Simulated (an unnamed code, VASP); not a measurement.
# Cross-check of Ni (Nickel) between VASP and the unnamed code

Aim: how closely do two programs agree when they are given the same cell, functional and k mesh?

Calculated with the unnamed code; plane waves, with VASP 6.6.1 beside it; relaxation of cell and atoms at PBE.

## (1) The structure

Symmetry: Fm-3m, No. 225, cubic system. Conventional cell: a = 3.524 Å, b = 3.524 Å, c = 3.524 Å, α = 90.00°, β = 90.00°, γ = 90.00°. Nearest to Ni lie 12 Ni at 2.49 Å.

## (2) VASP: relaxation of cell and atoms, PBE

The relaxed volume is the usual yardstick between codes: its relative difference is about their pressure difference at one cell divided by the bulk modulus.

Lines of VASP's logs that name or quote its potential files are left out.

File INCAR:

```
SYSTEM = Ni
PREC = Accurate
ENCUT = 520
EDIFF = 1E-06
NELM = 100
ISMEAR = -1
SIGMA = 0.05
LREAL = .FALSE.
ALGO = Normal
GGA = PE
NBANDS = 12
ISPIN = 2
MAGMOM = 0.58
LASPH = .TRUE.
LMAXMIX = 4
LORBIT = 11
LWAVE = .FALSE.
LCHARG = .FALSE.
KPAR = 4
IBRION = 2
NSW = 60
ISIF = 3
EDIFFG = -0.01
```

File POSCAR:

```
Ni
1.0
    0.0000000000      1.7619350000      1.7619350000
    1.7619350000      0.0000000000      1.7619350000
    1.7619350000      1.7619350000      0.0000000000
Ni
1
Direct
    0.0000000000      0.0000000000      0.0000000000
```

File KPOINTS:

```
Automatic mesh
0
Gamma
11 11 11
0 0 0
```

PAW data sets: Ni (PBE family, release 64).

The run is started by

```bash
mpirun -np 4 vasp_std
```

Numbers of over 12 decimals in the logs are rounded to 6 here.

What it wrote:

```text
[banner, memory and clock lines left out]
running    4 mpi-ranks, on    1 nodes
 distrk:  each k-point on    1 cores,    4 groups
 distr:  one band on    1 cores,    1 groups

 POSCAR found type information on POSCAR Ni
 POSCAR found :  1 types and       1 ions
 LDA part: xc-table for (Slater+PW92), standard interpolation
 POSCAR, INCAR and KPOINTS ok, starting setup
 FFT: planning ... GRIDC
 FFT: planning ... GRID_SOFT
 FFT: planning ... GRID
 WAVECAR not read
 entering main loop
       N       E                     dE             d eps       ncg     rms          rms(c)
DAV:   1     0.310866144105E+02    0.31087E+02   -0.45169E+03  2764   0.106E+03
DAV:   2    -0.528315813080E+01   -0.36370E+02   -0.34024E+02  2840   0.171E+02
DAV:   3    -0.649141638526E+01   -0.12083E+01   -0.11954E+01  3116   0.346E+01
DAV:   4    -0.650061580504E+01   -0.91994E-02   -0.91969E-02  3044   0.276E+00
DAV:   5    -0.650079541534E+01   -0.17961E-03   -0.17960E-03  3284   0.373E-01    0.983E+00
DAV:   6    -0.583438194986E+01    0.66641E+00   -0.14787E+01  3400   0.503E+01    0.604E+00
DAV:   7    -0.549709408105E+01    0.33729E+00   -0.26204E+00  3320   0.197E+01    0.188E+00
DAV:   8    -0.548073295559E+01    0.16361E-01   -0.24695E-02  3488   0.144E+00    0.908E-01
DAV:   9    -0.547848391340E+01    0.22490E-02   -0.15964E-03  4024   0.306E-01    0.247E-01
DAV:  10    -0.547796308556E+01    0.52083E-03   -0.74809E-04  3688   0.172E-01    0.508E-02
DAV:  11    -0.547796939596E+01   -0.63104E-05   -0.12249E-05  3088   0.409E-02    0.327E-02
DAV:  12    -0.547797027813E+01   -0.88217E-06   -0.16661E-06  2040   0.120E-02
   1 F= -.54779703E+01 E0= -.54708120E+01  d E =-.547797E+01  mag=     0.5767
 curvature:   0.00 expect dE= 0.000E+00 dE for cont linesearch  0.000E+00
 trial: gam= 0.00000 g(F)=  0.368E-61 g(S)=  0.103E-02 ort = 0.000E+00 (trialstep = 0.100E+01)
 search vector abs. value=  0.103E-02
 bond charge predicted
       N       E                     dE             d eps       ncg     rms          rms(c)
DAV:   1    -0.550526060080E+01   -0.27291E-01   -0.36529E-01  3376   0.846E+00    0.139E+00
DAV:   2    -0.548726234878E+01    0.17998E-01   -0.37195E-01  3372   0.750E+00    0.751E-01
DAV:   3    -0.547863963813E+01    0.86227E-02   -0.57115E-02  3324   0.305E+00    0.215E-01
DAV:   4    -0.547810865456E+01    0.53098E-03   -0.37537E-04  3060   0.131E-01    0.123E-01
DAV:   5    -0.547802941704E+01    0.79238E-04   -0.14780E-04  3672   0.726E-02    0.234E-02
DAV:   6    -0.547803155506E+01   -0.21380E-05   -0.37174E-06  2876   0.139E-02    0.117E-02
DAV:   7    -0.547803024695E+01    0.13081E-05   -0.11780E-06  1688   0.137E-02    0.148E-03
DAV:   8    -0.547803017694E+01    0.70005E-07   -0.18974E-08  1432   0.136E-03
   2 F= -.54780302E+01 E0= -.54710157E+01  d E =-.598988E-04  mag=     0.5755
 trial-energy change:   -0.000060  1 .order   -0.000035   -0.001028    0.000958
 step:   0.5364(harm=  0.5176)  dis= 0.00000  next Energy=    -5.478250 (dE=-0.280E-03)
 bond charge predicted
       N       E                     dE             d eps       ncg     rms          rms(c)
DAV:   1    -0.548412358444E+01   -0.60933E-02   -0.79015E-02  3380   0.397E+00    0.645E-01
DAV:   2    -0.548026506084E+01    0.38585E-02   -0.81306E-02  3372   0.344E+00    0.350E-01
DAV:   3    -0.547837989701E+01    0.18852E-02   -0.12431E-02  3324   0.143E+00    0.102E-01
DAV:   4    -0.547826336432E+01    0.11653E-03   -0.85334E-05  3064   0.619E-02    0.574E-02
DAV:   5    -0.547824857547E+01    0.14789E-04   -0.34538E-05  3680   0.351E-02    0.107E-02
DAV:   6    -0.547824972752E+01   -0.11520E-05   -0.18523E-07  1524   0.418E-03    0.555E-03
DAV:   7    -0.547825054109E+01   -0.81357E-06   -0.18630E-07  1396   0.636E-03
   3 F= -.54782505E+01 E0= -.54711690E+01  d E =-.280263E-03  mag=     0.5761
 curvature:  -0.26 expect dE=-0.169E-06 dE for cont linesearch -0.169E-06
 trial: gam= 0.00000 g(F)=  0.112E-62 g(S)=  0.654E-06 ort =-0.259E-04 (trialstep = 0.907E+00)
 search vector abs. value=  0.654E-06
 reached required accuracy - stopping structural energy minimisation
```

OUTCAR, selected parts (step 2):

```text
ion  position               nearest neighbor table
   1  0.000  0.000  0.000-

  LATTYP: Found a face centered cubic cell.
 ALAT       =     3.5238700000

 Subroutine GETGRP returns: Found 48 space group operations
 (whereof 48 operations were pure point group operations)

The static configuration has the point symmetry O_h .

 Found     56 irreducible k-points:

   k-points           NKPTS =     56   k-points in BZ     NKDIM =     56   number of bands    NBANDS=     12

   dimension x,y,z NGX =    20 NGY =   20 NGZ =   20
   dimension x,y,z NGXF=    40 NGYF=   40 NGZF=   40

   ENCUT  =  520.0 eV  38.22 Ry    6.18 a.u.   4.63  4.63  4.63*2*pi/ulx,y,z

   NELECT =      10.0000    total number of electrons

 k-points in reciprocal lattice and weights: Automatic mesh
   0.00000000  0.00000000  0.00000000       0.001
   0.09090909  0.00000000  0.00000000       0.006
   0.18181818  0.00000000  0.00000000       0.006
   0.27272727  0.00000000  0.00000000       0.006
   0.36363636  0.00000000  0.00000000       0.006
   0.45454545  0.00000000  0.00000000       0.006
   0.09090909  0.09090909  0.00000000       0.005
   0.18181818  0.09090909  0.00000000       0.018
   0.27272727  0.09090909  0.00000000       0.018
[...]
-0.36363636  0.45454545  0.18181818       0.018
  -0.27272727  0.45454545  0.18181818       0.018

 average (electrostatic) potential at core
       1 -81.9902

 E-fermi :   9.3816

 spin component 1
 k-point     1 :       0.0000    0.0000    0.0000
  band No.  band energies     occupation
    ...
      2       6.9851      1.00000
      3       6.9851      1.00000
      4       6.9851      1.00000
      5       8.1574      1.00000
      6       8.1574      1.00000
      7      33.1271      0.00000
      8      36.9985      0.00000
      9      36.9985      0.00000
     10      36.9985      0.00000
     11      39.9451      0.00000
    ...

 k-point     2 :       0.0909    0.0000    0.0000
  band No.  band energies     occupation
    ...
      2       6.9045      1.00000
      3       7.0541      1.00000
      4       7.0541      1.00000
      5       8.1298      1.00000
      6       8.1298      1.00000
      7      31.7474      0.00000
      8      34.5373      0.00000
      9      36.3396      0.00000
     10      36.3396      0.00000
     11      40.9445      0.00000
    ...

 k-point     3 :       0.1818    0.0000    0.0000
  band No.  band energies     occupation
    ...
      2       6.7291      1.00000
      3       7.1854      1.00000
      4       7.1854      1.00000
      5       8.1191      1.00000
      6       8.1191      1.00000
      7      27.3072      0.00000
      8      33.7773      0.00000
      9      35.3930      0.00000
     10      35.3930      0.00000
     11      41.1069      0.00000
    ...

 k-point     4 :       0.2727    0.0000    0.0000
  band No.  band energies     occupation
    ...
      2       6.6869      1.00000
      3       7.1990      1.00000
      4       7.1990      1.00000
      5       8.2861      1.00000
      6       8.2861      1.00000
      7      22.7231      0.00000
      8      33.0087      0.00000
      9      34.6944      0.00000
     10      34.6944      0.00000
     11      39.9276      0.00000
    ...

 k-point     5 :       0.3636    0.0000    0.0000
  band No.  band energies     occupation
    ...
      2       7.0965      1.00000
      3       7.0965      1.00000
      4       7.3252      1.00000
      5       8.5790      1.00000
      6       8.5790      1.00000
      7      18.6229      0.00000
      8      32.1860      0.00000
      9      34.2820      0.00000
     10      34.2820      0.00000
     11      38.1198      0.00000
    ...

 k-point     6 :       0.4545    0.0000    0.0000
  band No.  band energies     occupation
    ...
      2       7.0118      1.00000
      3       7.0118      1.00000
      4       8.7615      1.00000
      5       8.7890      0.99999
      6       8.7890      0.99999
      7      15.6011      0.00000
      8      31.6837      0.00000
      9      34.1104      0.00000
     10      34.1104      0.00000
     11      37.1028      0.00000
    ...

  Total        0.0021254      0.0021254      0.0021254      0.0000000      0.0000000     -0.0000000
  in kB        0.3133226      0.3133226      0.3133226      0.0000000      0.0000000     -0.0000000
  external PRESSURE =       0.3133226 kB  Pullay stress =       0.0000000 kB

  energy-cutoff  :      520.00
  volume of cell :       10.87
      direct lattice vectors                 reciprocal lattice vectors
     0.000000000  1.758092898  1.758092898    -0.284399078  0.284399078  0.284399078
     1.758092898  0.000000000  1.758092898     0.284399078 -0.284399078  0.284399078
     1.758092898  1.758092898  0.000000000     0.284399078  0.284399078 -0.284399078

 POSITION                                       TOTAL-FORCE (eV/Angst)
 -----------------------------------------------------------------------------------
      0.00000      0.00000      0.00000         0.000000     -0.000000      0.000000
 -----------------------------------------------------------------------------------
    total drift:                               -0.000000     -0.000000     -0.000000

  FREE ENERGIE OF THE ION-ELECTRON SYSTEM (eV)
  ---------------------------------------------------
  free  energy   TOTEN  =        -5.4782505411 eV

  energy  without entropy=       -5.4640875282  energy(sigma->0) =       -5.47116903

 reached required accuracy - stopping structural energy minimisation

 total charge
# of ion       s       p       d       tot
------------------------------------------
    1        0.497   0.498   8.317   9.312

 magnetization (x)
# of ion       s       p       d       tot
------------------------------------------
    1       -0.008  -0.026   0.623   0.589

[... 6 further parts left out ...]
```

CONTCAR:

```
Ni
   1.00000000000000
     0.0000000000000000    1.7580928984273323    1.7580928984273323
     1.7580928984273323    0.0000000000000000    1.7580928984273323
     1.7580928984273323    1.7580928984273323    0.0000000000000000
  Ni
     1
Direct
     0.0000000000000000    0.0000000000000000    0.0000000000000000
```

The cell holds one magnetic atom, so no antiferromagnetic order fits into it. The k-mesh is coarse for a metal.

(Part 1 of 2 ends here.)

[Lines on the potential files, build, host, timing and source positions are cut from VASP's logs without a mark.]

[Logs are printed without paths, hosts, clocks, repeated set-up lines and the standing remarks that a program may print on its own settings, such as how far it seeks lower states.]

[Hosts, paths, dates, database ids (printed as entryN), source tags and the programs' standing remarks are cut or masked in the printed files.]
